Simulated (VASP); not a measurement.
# Lattice of TePt across functionals, part 2 of 3

How close do the usual functionals come to the cell of TePt? The start is a cell from a database of measured crystal structures.

VASP 6.6.1, plane waves and PAW; the level of theory is named at each step.

So far. Step 2 (Relaxation with LDA): It ends with a largest force of 0.005 eV/Å and a pressure of -0.01 GPa. The volume lies -2.7 % from that of the database's start, which holds the thermal and zero-point expansion of its experiment. The conventional cell has a = 3.944 and c = 19.639 Å.

The database entry behind the starting cell differs from later determinations by our own check (c about 0.8 % long), so it need not match the best structure at ambient conditions.

## Step 3: Relaxation with PBEsol

This step: PBEsol; plane waves and PAW (Te, Pt) (VASP 6.6.1).

PBEsol restores the gradient expansion of exchange and is tuned for the cells of solids.

INCAR reads:

```
SYSTEM = TePt
PREC = Accurate
ENCUT = 520
EDIFF = 1E-06
NELM = 100
ISMEAR = -1
SIGMA = 0.05
LREAL = .FALSE.
ALGO = Normal
GGA = PS
NBANDS = 22
LASPH = .TRUE.
LORBIT = 11
LWAVE = .FALSE.
LCHARG = .FALSE.
KPAR = 4
IBRION = 2
NSW = 60
ISIF = 3
EDIFFG = -0.01
```

POSCAR reads:

```
TePt
1.0
    1.9815661262      1.1440577364      6.6610334788
   -1.9815661262      1.1440577364      6.6610334788
    0.0000000000     -2.2881154728      6.6610334788
Te Pt
2 2
Direct
    0.5980000000      0.5980000000      0.5980000000
    0.4020000000      0.4020000000      0.4020000000
    0.8703333333      0.8703333333      0.8703333333
    0.1296666667      0.1296666667      0.1296666667
```

KPOINTS reads:

```
Automatic mesh
0
Gamma
8 8 8
0 0 0
```

Potentials, in the order of the species: Te and Pt (PBE family, release 64).

Command:

```sh
> mpirun -np 4 vasp_std
```

The program printed:

```text
[banner, memory and clock lines left out]
running    4 mpi-ranks, on    1 nodes
 distrk:  each k-point on    1 cores,    4 groups
 distr:  one band on    1 cores,    1 groups

 POSCAR found type information on POSCAR TePt
 POSCAR found :  2 types and       4 ions
 [... a notice as in an earlier step ...]

 LDA part: xc-table for (Slater+PW92), standard interpolation
 POSCAR, INCAR and KPOINTS ok, starting setup
 FFT: planning ... GRIDC
 FFT: planning ... GRID_SOFT
 FFT: planning ... GRID
 WAVECAR not read
 entering main loop
       N       E                     dE             d eps       ncg     rms          rms(c)
DAV:   1     0.167558150552E+03    0.16756E+03   -0.14122E+04  2860   0.129E+03
DAV:   2    -0.152118421738E+02   -0.18277E+03   -0.16969E+03  3400   0.239E+02
DAV:   3    -0.230075778207E+02   -0.77957E+01   -0.76190E+01  3482   0.488E+01
DAV:   4    -0.231232832853E+02   -0.11571E+00   -0.11561E+00  3438   0.661E+00
DAV:   5    -0.231252923971E+02   -0.20091E-02   -0.20089E-02  3534   0.835E-01    0.164E+01
DAV:   6    -0.225253007320E+02    0.59999E+00   -0.20043E+00  3130   0.117E+01    0.929E+00
DAV:   7    -0.224041842289E+02    0.12112E+00   -0.39307E-01  2938   0.557E+00    0.316E+00
DAV:   8    -0.223617511999E+02    0.42433E-01   -0.12688E-01  3166   0.299E+00    0.112E+00
DAV:   9    -0.223610830519E+02    0.66815E-03   -0.12648E-02  3332   0.706E-01    0.455E-01
DAV:  10    -0.223605401565E+02    0.54290E-03   -0.31964E-03  3262   0.389E-01    0.997E-02
DAV:  11    -0.223605054199E+02    0.34737E-04   -0.17883E-04  3318   0.839E-02    0.476E-02
DAV:  12    -0.223605053003E+02    0.11960E-06   -0.17755E-05  3388   0.297E-02    0.381E-02
DAV:  13    -0.223605042303E+02    0.10700E-05   -0.26258E-06  2514   0.128E-02    0.126E-02
DAV:  14    -0.223605038022E+02    0.42813E-06   -0.12149E-06  1844   0.720E-03
   1 F= -.22360504E+02 E0= -.22351964E+02  d E =-.223605E+02
 curvature:   0.00 expect dE= 0.000E+00 dE for cont linesearch  0.000E+00
 trial: gam= 0.00000 g(F)=  0.416E-02 g(S)=  0.300E-02 ort = 0.000E+00 (trialstep = 0.100E+01)
 search vector abs. value=  0.716E-02
 bond charge predicted
       N       E                     dE             d eps       ncg     rms          rms(c)
DAV:   1    -0.223896893454E+02   -0.29185E-01   -0.14504E+00  2866   0.733E+00    0.110E+00
DAV:   2    -0.223675005036E+02    0.22189E-01   -0.12499E-01  2902   0.310E+00    0.632E-01
DAV:   3    -0.223641360431E+02    0.33645E-02   -0.82958E-03  3088   0.818E-01    0.222E-01
DAV:   4    -0.223635603144E+02    0.57573E-03   -0.24450E-03  3114   0.225E-01    0.116E-01
DAV:   5    -0.223634593613E+02    0.10095E-03   -0.38466E-04  3278   0.129E-01    0.131E-01
DAV:   6    -0.223634786895E+02   -0.19328E-04   -0.72815E-05  3256   0.496E-02    0.597E-02
DAV:   7    -0.223634730011E+02    0.56885E-05   -0.95154E-06  3010   0.247E-02    0.369E-02
DAV:   8    -0.223634728831E+02    0.11798E-06   -0.23668E-06  2666   0.788E-03
   2 F= -.22363473E+02 E0= -.22354998E+02  d E =-.296908E-02
[... from here on, the cycles between the ionic steps are left out ...]
   3 F= -.22363571E+02 E0= -.22355087E+02  d E =-.306760E-02
   4 F= -.22364397E+02 E0= -.22355896E+02  d E =-.826018E-03
   5 F= -.22364848E+02 E0= -.22356340E+02  d E =-.127705E-02
   6 F= -.22365105E+02 E0= -.22356629E+02  d E =-.256707E-03
   7 F= -.22365453E+02 E0= -.22357074E+02  d E =-.604897E-03
   8 F= -.22365319E+02 E0= -.22356979E+02  d E =0.134237E-03
   9 F= -.22365492E+02 E0= -.22357128E+02  d E =-.390198E-04
  10 F= -.22365491E+02 E0= -.22357123E+02  d E =-.376662E-04
 curvature:  -0.29 expect dE=-0.187E-04 dE for cont linesearch -0.188E-07
 trial: gam= 0.30994 g(F)=  0.490E-04 g(S)=  0.161E-04 ort = 0.455E-05 (trialstep = 0.119E+01)
 search vector abs. value=  0.983E-04
 bond charge predicted
       N       E                     dE             d eps       ncg     rms          rms(c)
DAV:   1    -0.223655702958E+02   -0.78930E-04   -0.32255E-03  2872   0.339E-01    0.380E-02
DAV:   2    -0.223655502853E+02    0.20010E-04   -0.17323E-04  3328   0.941E-02    0.149E-02
DAV:   3    -0.223655467642E+02    0.35211E-05   -0.76755E-06  3202   0.213E-02    0.781E-03
DAV:   4    -0.223655459276E+02    0.83666E-06   -0.38180E-06  3124   0.110E-02
  11 F= -.22365546E+02 E0= -.22357167E+02  d E =-.549107E-04
 trial-energy change:   -0.000055  1 .order   -0.000055   -0.000079   -0.000032
 step:   1.9953(harm=  1.9953)  dis= 0.00299  next Energy=   -22.365557 (dE=-0.663E-04)
 reached required accuracy - stopping structural energy minimisation
```

Run time: 9.6 min. Hardware: 4 MPI ranks of AMD EPYC 7R43, shared host; peak memory 1.9 GiB.

From OUTCAR (step 3):

```text
The static configuration has the point symmetry D_3d.

 Found     65 irreducible k-points:

   NELECT =      32.0000    total number of electrons

 E-fermi :   8.4361

 k-point     1 :       0.0000    0.0000    0.0000
  band No.  band energies     occupation
    ...
      9       5.3807      2.00000
     10       5.3807      2.00000
     11       6.5096      2.00000
     12       6.5096      2.00000
     13       6.7126      2.00000
     14       9.0413      0.00001
     15       9.0413      0.00001
     16       9.3483      0.00000
     17       9.6794      0.00000
     18      11.3064      0.00000
    ...

 k-point     2 :       0.1250   -0.0000    0.0000
  band No.  band energies     occupation
    ...
     10       5.1474      2.00000
     11       6.4745      2.00000
     12       6.5167      2.00000
     13       6.7729      2.00000
     14       7.8118      1.99999
     15       8.9664      0.00005
     16       9.5652      0.00000
     17      10.1737      0.00000
     18      10.7046      0.00000
     19      10.8767      0.00000
    ...

  Total       -0.0148397     -0.0148397      0.0060442      0.0000000      0.0000000     -0.0000000
  in kB       -0.2652294     -0.2652294      0.1080285      0.0000000      0.0000000     -0.0000000
  external PRESSURE =      -0.1408101 kB  Pullay stress =       0.0000000 kB

  energy-cutoff  :      520.00
  volume of cell :       89.64
      direct lattice vectors                 reciprocal lattice vectors
     1.981873127  1.144234984  6.588270694     0.252286583  0.145657727  0.050594966
    -1.981873127  1.144234984  6.588270694    -0.252286583  0.145657727  0.050594966
    -0.000000000 -2.288469967  6.588270694     0.000000000 -0.291315454  0.050594966

 POSITION                                       TOTAL-FORCE (eV/Angst)
 -----------------------------------------------------------------------------------
     -0.00000      0.00000     11.83426        -0.000000      0.000000      0.007710
     -0.00000      0.00000      7.93055         0.000000      0.000000     -0.007710
     -0.00000      0.00000     17.19332        -0.000000      0.000000      0.004823
     -0.00000      0.00000      2.57149         0.000000      0.000000     -0.004823
 -----------------------------------------------------------------------------------
    total drift:                               -0.000000     -0.000000      0.000000

  FREE ENERGIE OF THE ION-ELECTRON SYSTEM (eV)
  ---------------------------------------------------
  free  energy   TOTEN  =       -22.3655459276 eV

  energy  without entropy=      -22.3487881832  energy(sigma->0) =      -22.35716706

 total charge
# of ion       s       p       d       tot
------------------------------------------
    1        1.392   1.844   0.091   3.327
    2        1.392   1.844   0.091   3.327
    3        0.684   0.595   8.139   9.418
    4        0.684   0.595   8.139   9.418
--------------------------------------------------
tot          4.152   4.877  16.460  25.489

[... 8 parts as in an earlier step ...]

[... 5 further parts left out ...]
```

The PAW data sets were made with PBE, which is usual practice but a small mismatch for other functionals.

The steps of the relaxation:

```csv
step,energy less that of the first step (eV),largest force (eV/Å),pressure (GPa),volume (Å³)
1,0.0000,0.1923,-0.49,90.60
2,-0.0030,0.1181,0.59,89.71
3,-0.0031,0.1123,0.45,89.84
4,-0.0039,0.0935,-0.32,90.07
5,-0.0043,0.0364,-0.04,89.98
6,-0.0046,0.0252,-0.05,89.93
7,-0.0049,0.0140,-0.12,89.77
8,-0.0048,0.0424,0.32,89.42
9,-0.0050,0.0235,0.06,89.65
10,-0.0050,0.0219,0.03,89.67
11,-0.0050,0.0077,-0.01,89.64
```

```
conventional cell, symmetrised  before   after  change
                         a (Å)   3.963   3.964  +0.0 %
                         b (Å)   3.963   3.964  +0.0 %
                         c (Å)  19.983  19.765  -1.1 %
              volume (Å³/atom)   22.65   22.41  -1.1 %
```

The atoms that moved most (Å, as changes of fractional coordinates times the final cell):

| atom | dx | dy | dz | length |
| --- | --- | --- | --- | --- |
| Te2 | 0.000 | 0.000 | -0.015 | 0.015 |
| Te1 | 0.000 | 0.000 | 0.015 | 0.015 |
| Pt4 | 0.000 | 0.000 | 0.009 | 0.009 |
| Pt3 | 0.000 | 0.000 | -0.009 | 0.009 |

The relaxed structure:

```
Te Pt
1.0
     1.98187    1.14423    6.58827
    -1.98187    1.14423    6.58827
     0.00000   -2.28847    6.58827
Te Pt
2 2
Direct
  0.59875 0.59875 0.59875
  0.40125 0.40125 0.40125
  0.86990 0.86990 0.86990
  0.13010 0.13010 0.13010
```

Numbers from this step:

```
free energy (TOTEN)             : -22.37 eV
energy at zero smearing         : -22.36 eV
Fermi energy                    : 8.436 eV
pressure                        : -0.01408 GPa
SCF cycles over all ionic steps : 74
```

It ends at 22.41 Å³/atom, -1.1 % from the start, with -0.01 GPa left. The conventional cell has a = 3.964 and c = 19.765 Å.

## Step 4: Relaxation with r2SCAN

This step: r2SCAN; plane waves and PAW (Te, Pt) (VASP 6.6.1).

r2SCAN adds the kinetic-energy density, costs more than a GGA and is run with LASPH.

Changes to INCAR since step 3:

```diff
@@ -9,5 +9,5 @@
 ALGO = Normal
-GGA = PS
+METAGGA = R2SCAN
+LASPH = .TRUE.
 NBANDS = 22
-LASPH = .TRUE.
 LORBIT = 11
```

POSCAR is that of step 3.

KPOINTS is that of step 3.

Command:

```sh
> mpirun -np 4 vasp_std
```

The program printed:

```text
[banner, memory and clock lines left out]
running    4 mpi-ranks, on    1 nodes
[...]
[... a notice as in an earlier step ...]

 LDA part: xc-table for (None), standard interpolation
 POSCAR, INCAR and KPOINTS ok, starting setup
[...]
entering main loop
       N       E                     dE             d eps       ncg     rms          rms(c)
DAV:   1     0.330776817940E+02    0.33078E+02   -0.14622E+04  2860   0.133E+03
DAV:   2    -0.155826302946E+03   -0.18890E+03   -0.17540E+03  3400   0.247E+02
DAV:   3    -0.163740147859E+03   -0.79138E+01   -0.77364E+01  3476   0.501E+01
DAV:   4    -0.163846686954E+03   -0.10654E+00   -0.10645E+00  3276   0.650E+00
[...]
DAV:  13    -0.155380202117E+03   -0.67192E-05   -0.20309E-05  3382   0.271E-02    0.269E-02
DAV:  14    -0.155380203185E+03   -0.10689E-05   -0.75010E-07  2120   0.497E-03    0.817E-03
DAV:  15    -0.155380203043E+03    0.14233E-06   -0.56608E-07  1712   0.510E-03
   1 F= -.15538020E+03 E0= -.15537223E+03  d E =-.155380E+03
[... from here on, the cycles between the ionic steps are left out ...]
   2 F= -.15535253E+03 E0= -.15534390E+03  d E =0.276712E-01
   3 F= -.15539368E+03 E0= -.15538546E+03  d E =-.134741E-01
   4 F= -.15539634E+03 E0= -.15538805E+03  d E =-.265967E-02
   5 F= -.15540110E+03 E0= -.15539259E+03  d E =-.742103E-02
[...]
opt :   8.7170  next Energy=  -155.396804 (dE=-0.313E-02)
[...]
N       E                     dE             d eps       ncg     rms          rms(c)
DAV:   1    -0.155511721470E+03   -0.11062E+00   -0.71484E+00  2860   0.174E+01    0.296E+00
 hard stop encountered!  aborting job ...
|                                                                             |
|           W    W    AA    RRRRR   N    N  II  N    N   GGGG   !!!           |
|           W    W   A  A   R    R  NN   N  II  NN   N  G    G  !!!           |
|           W    W  A    A  R    R  N N  N  II  N N  N  G       !!!           |
|           W WW W  AAAAAA  RRRRR   N  N N  II  N  N N  G  GGG   !            |
|           WW  WW  A    A  R   R   N   NN  II  N   NN  G    G                |
|           W    W  A    A  R    R  N    N  II  N    N   GGGG   !!!           |
|                                                                             |
|     The electronic self-consistency was not achieved in the given           |
|     number of steps (NELM). The forces and other quantities evaluated       |
|     might not be reliable so examine the results carefully. If you find     |
|     spurious results, we suggest increasing NELM, if you were close to      |
|     convergence or switching to a different ALGO or adjusting the           |
|     density mixing parameters otherwise.                                    |
|                                                                             |

 soft stop encountered!  aborting job ...
```

It took 31 min on 4 MPI ranks.

The run was stopped at its time limit, by a STOPCAR file.

By then 5 ionic steps had been finished.

More ranks or a longer limit would be the way on, or going on from the last geometry.

## Step 5: Relaxation with r2SCAN + rVV10

This step: r2SCAN with rVV10; plane waves and PAW (Te, Pt) (VASP 6.6.1).

LUSE_VDW switches on a nonlocal correlation term for dispersion.

Changes to INCAR since step 4:

```diff
@@ -10,2 +10,6 @@
 METAGGA = R2SCAN
+LUSE_VDW = .TRUE.
+IVDW_NL = 2
+BPARAM = 11.95
+CPARAM = 0.0093
 LASPH = .TRUE.
```

POSCAR is that of step 4.

KPOINTS is that of step 4.

Command:

```sh
> mpirun -np 4 vasp_std
```

The program printed:

```text
[banner, memory and clock lines left out]
running    4 mpi-ranks, on    1 nodes
[...]
|                                                                             |
|               ----> ADVICE to this user running VASP <----                  |
|                                                                             |
|     You have switched on vdW-DFT.                                           |
|     This routine was written and supplied by Jiri Klimes. We recommend      |
|     that you carefully read and cite the following publications:            |
|       J. Klimes, D.R. Bowler, A. Michelides                                 |
|          J. Phys.: Cond Matt. 22 022201 (2010)                              |
|       J. Klimes, D.R. Bowler, A. Michelides                                 |
|          Phys. Rev. B. 83, 195131 (2011)                                    |
|     and references therein.                                                 |
|                                                                             |

 [... a notice as in an earlier step ...]

 LDA part: xc-table for (None), standard interpolation
 POSCAR, INCAR and KPOINTS ok, starting setup
[...]
entering main loop
       N       E                     dE             d eps       ncg     rms          rms(c)
Total rVV10 correction in eV:      0.6911324    43.2549020
Total rVV10 correction in eV:      0.6911324    43.2549020
Total rVV10 correction in eV:      0.6911324    43.2549020
Total rVV10 correction in eV:      0.6911324    43.2549020
DAV:   1     0.333698652610E+02    0.33370E+02   -0.14613E+04  2860   0.133E+03
DAV:   2    -0.155197805508E+03   -0.18857E+03   -0.17503E+03  3394   0.246E+02
DAV:   3    -0.163119299862E+03   -0.79215E+01   -0.77429E+01  3482   0.501E+01
DAV:   4    -0.163225755094E+03   -0.10646E+00   -0.10637E+00  3242   0.649E+00
DAV:   5    -0.163227910856E+03   -0.21558E-02   -0.21555E-02  3544   0.932E-01    0.160E+01
Total rVV10 correction in eV:      0.6684445    43.2549020
Total rVV10 correction in eV:      0.6684445    43.2549020
Total rVV10 correction in eV:      0.6684445    43.2549020
Total rVV10 correction in eV:      0.6684445    43.2549020
DAV:   6    -0.154834400707E+03    0.83935E+01   -0.53224E+00  3196   0.187E+01    0.976E+00
Total rVV10 correction in eV:      0.6716772    43.2549020
Total rVV10 correction in eV:      0.6716772    43.2549020
Total rVV10 correction in eV:      0.6716772    43.2549020
Total rVV10 correction in eV:      0.6716772    43.2549020
DAV:   7    -0.154717940956E+03    0.11646E+00   -0.71782E-01  2944   0.848E+00    0.430E+00
Total rVV10 correction in eV:      0.6698884    43.2549020
Total rVV10 correction in eV:      0.6698884    43.2549020
Total rVV10 correction in eV:      0.6698884    43.2549020
Total rVV10 correction in eV:      0.6698884    43.2549020
[...]
Total rVV10 correction in eV:      0.6789957    43.2549020
DAV:   3    -0.154715101792E+03    0.91693E-02   -0.26782E-02  2950   0.147E+00    0.417E-01
Total rVV10 correction in eV:      0.6774172    43.2549020
Total rVV10 correction in eV:      0.6774172    43.2549020
Total rVV10 correction in eV:      0.6774172    43.2549020
Total rVV10 correction in eV:      0.6774172    43.2549020
DAV:   4    -0.154713769130E+03    0.13327E-02   -0.59620E-03  3088   0.359E-01    0.185E-01
Total rVV10 correction in eV:      0.6765632    43.2549020
Total rVV10 correction in eV:      0.6765632    43.2549020
Total rVV10 correction in eV:      0.6765632    43.2549020
Total rVV10 correction in eV:      0.6765632    43.2549020
DAV:   5    -0.154713553142E+03    0.21599E-03   -0.95011E-04  3224   0.220E-01    0.125E-01
Total rVV10 correction in eV:      0.6762442    43.2549020
Total rVV10 correction in eV:      0.6762442    43.2549020
Total rVV10 correction in eV:      0.6762442    43.2549020
Total rVV10 correction in eV:      0.6762442    43.2549020
DAV:   6    -0.154713593981E+03   -0.40839E-04   -0.25049E-04  3236   0.962E-02    0.311E-02
Total rVV10 correction in eV:      0.6762706    43.2549020
Total rVV10 correction in eV:      0.6762706    43.2549020
Total rVV10 correction in eV:      0.6762706    43.2549020
Total rVV10 correction in eV:      0.6762706    43.2549020
DAV:   7    -0.154713590224E+03    0.37570E-05   -0.21454E-05  3106   0.376E-02    0.210E-02
Total rVV10 correction in eV:      0.6762527    43.2549020
Total rVV10 correction in eV:      0.6762527    43.2549020
Total rVV10 correction in eV:      0.6762527    43.2549020
Total rVV10 correction in eV:      0.6762527    43.2549020
DAV:   8    -0.154713591312E+03   -0.10877E-05   -0.21755E-06  2578   0.107E-02    0.521E-03
Total rVV10 correction in eV:      0.6762276    43.2549020
Total rVV10 correction in eV:      0.6762276    43.2549020
Total rVV10 correction in eV:      0.6762276    43.2549020
Total rVV10 correction in eV:      0.6762276    43.2549020
DAV:   9    -0.154713591019E+03    0.29324E-06   -0.54488E-07  1598   0.458E-03
Total rVV10 correction in eV:      0.6762304    43.2549020
Total rVV10 correction in eV:      0.6762304    43.2549020
Total rVV10 correction in eV:      0.6762304    43.2549020
Total rVV10 correction in eV:      0.6762304    43.2549020
Total rVV10 correction in eV:      0.6762290    43.2549020
Total rVV10 correction in eV:      0.6762290    43.2549020
Total rVV10 correction in eV:      0.6762290    43.2549020
Total rVV10 correction in eV:      0.6762290    43.2549020
   3 F= -.15471359E+03 E0= -.15470547E+03  d E =-.480059E-02
[...]
N       E                     dE             d eps       ncg     rms          rms(c)
Total rVV10 correction in eV:      0.6760403    43.2549020
Total rVV10 correction in eV:      0.6760403    43.2549020
Total rVV10 correction in eV:      0.6760403    43.2549020
Total rVV10 correction in eV:      0.6760403    43.2549020
DAV:   1    -0.154714565771E+03   -0.97446E-03   -0.62890E-02  2890   0.150E+00    0.184E-01
Total rVV10 correction in eV:      0.6763164    43.2549021
Total rVV10 correction in eV:      0.6763164    43.2549021
Total rVV10 correction in eV:      0.6763164    43.2549021
Total rVV10 correction in eV:      0.6763164    43.2549021
DAV:   2    -0.154714110144E+03    0.45563E-03   -0.20962E-03  3118   0.381E-01    0.986E-02
 hard stop encountered!  aborting job ...
 [... a notice as in an earlier step ...]

 soft stop encountered!  aborting job ...
```

Run time: 31 min. Hardware: 4 MPI ranks.

The run was stopped at its time limit, by a STOPCAR file.

By then 3 ionic steps had been finished.

More ranks or a longer limit would be the way on, or going on from the last geometry.

(Continued in part 3 of 3.)

[Lines on the potential files, build, host, timing and source positions are cut from VASP's logs without a mark.]

[Logs are printed without paths, hosts, clocks, repeated set-up lines and the standing remarks that a program may print on its own settings, such as how far it seeks lower states.]

[Hosts, paths, dates, database ids (printed as entryN), source tags and the programs' standing remarks are cut or masked in the printed files.]

[A measured line is paired with the nearest computed mode of its activity, which favours agreement.]

[In band tables of VASP the shares of atoms and orbitals are scaled to a sum of 1 inside the atoms' spheres.]
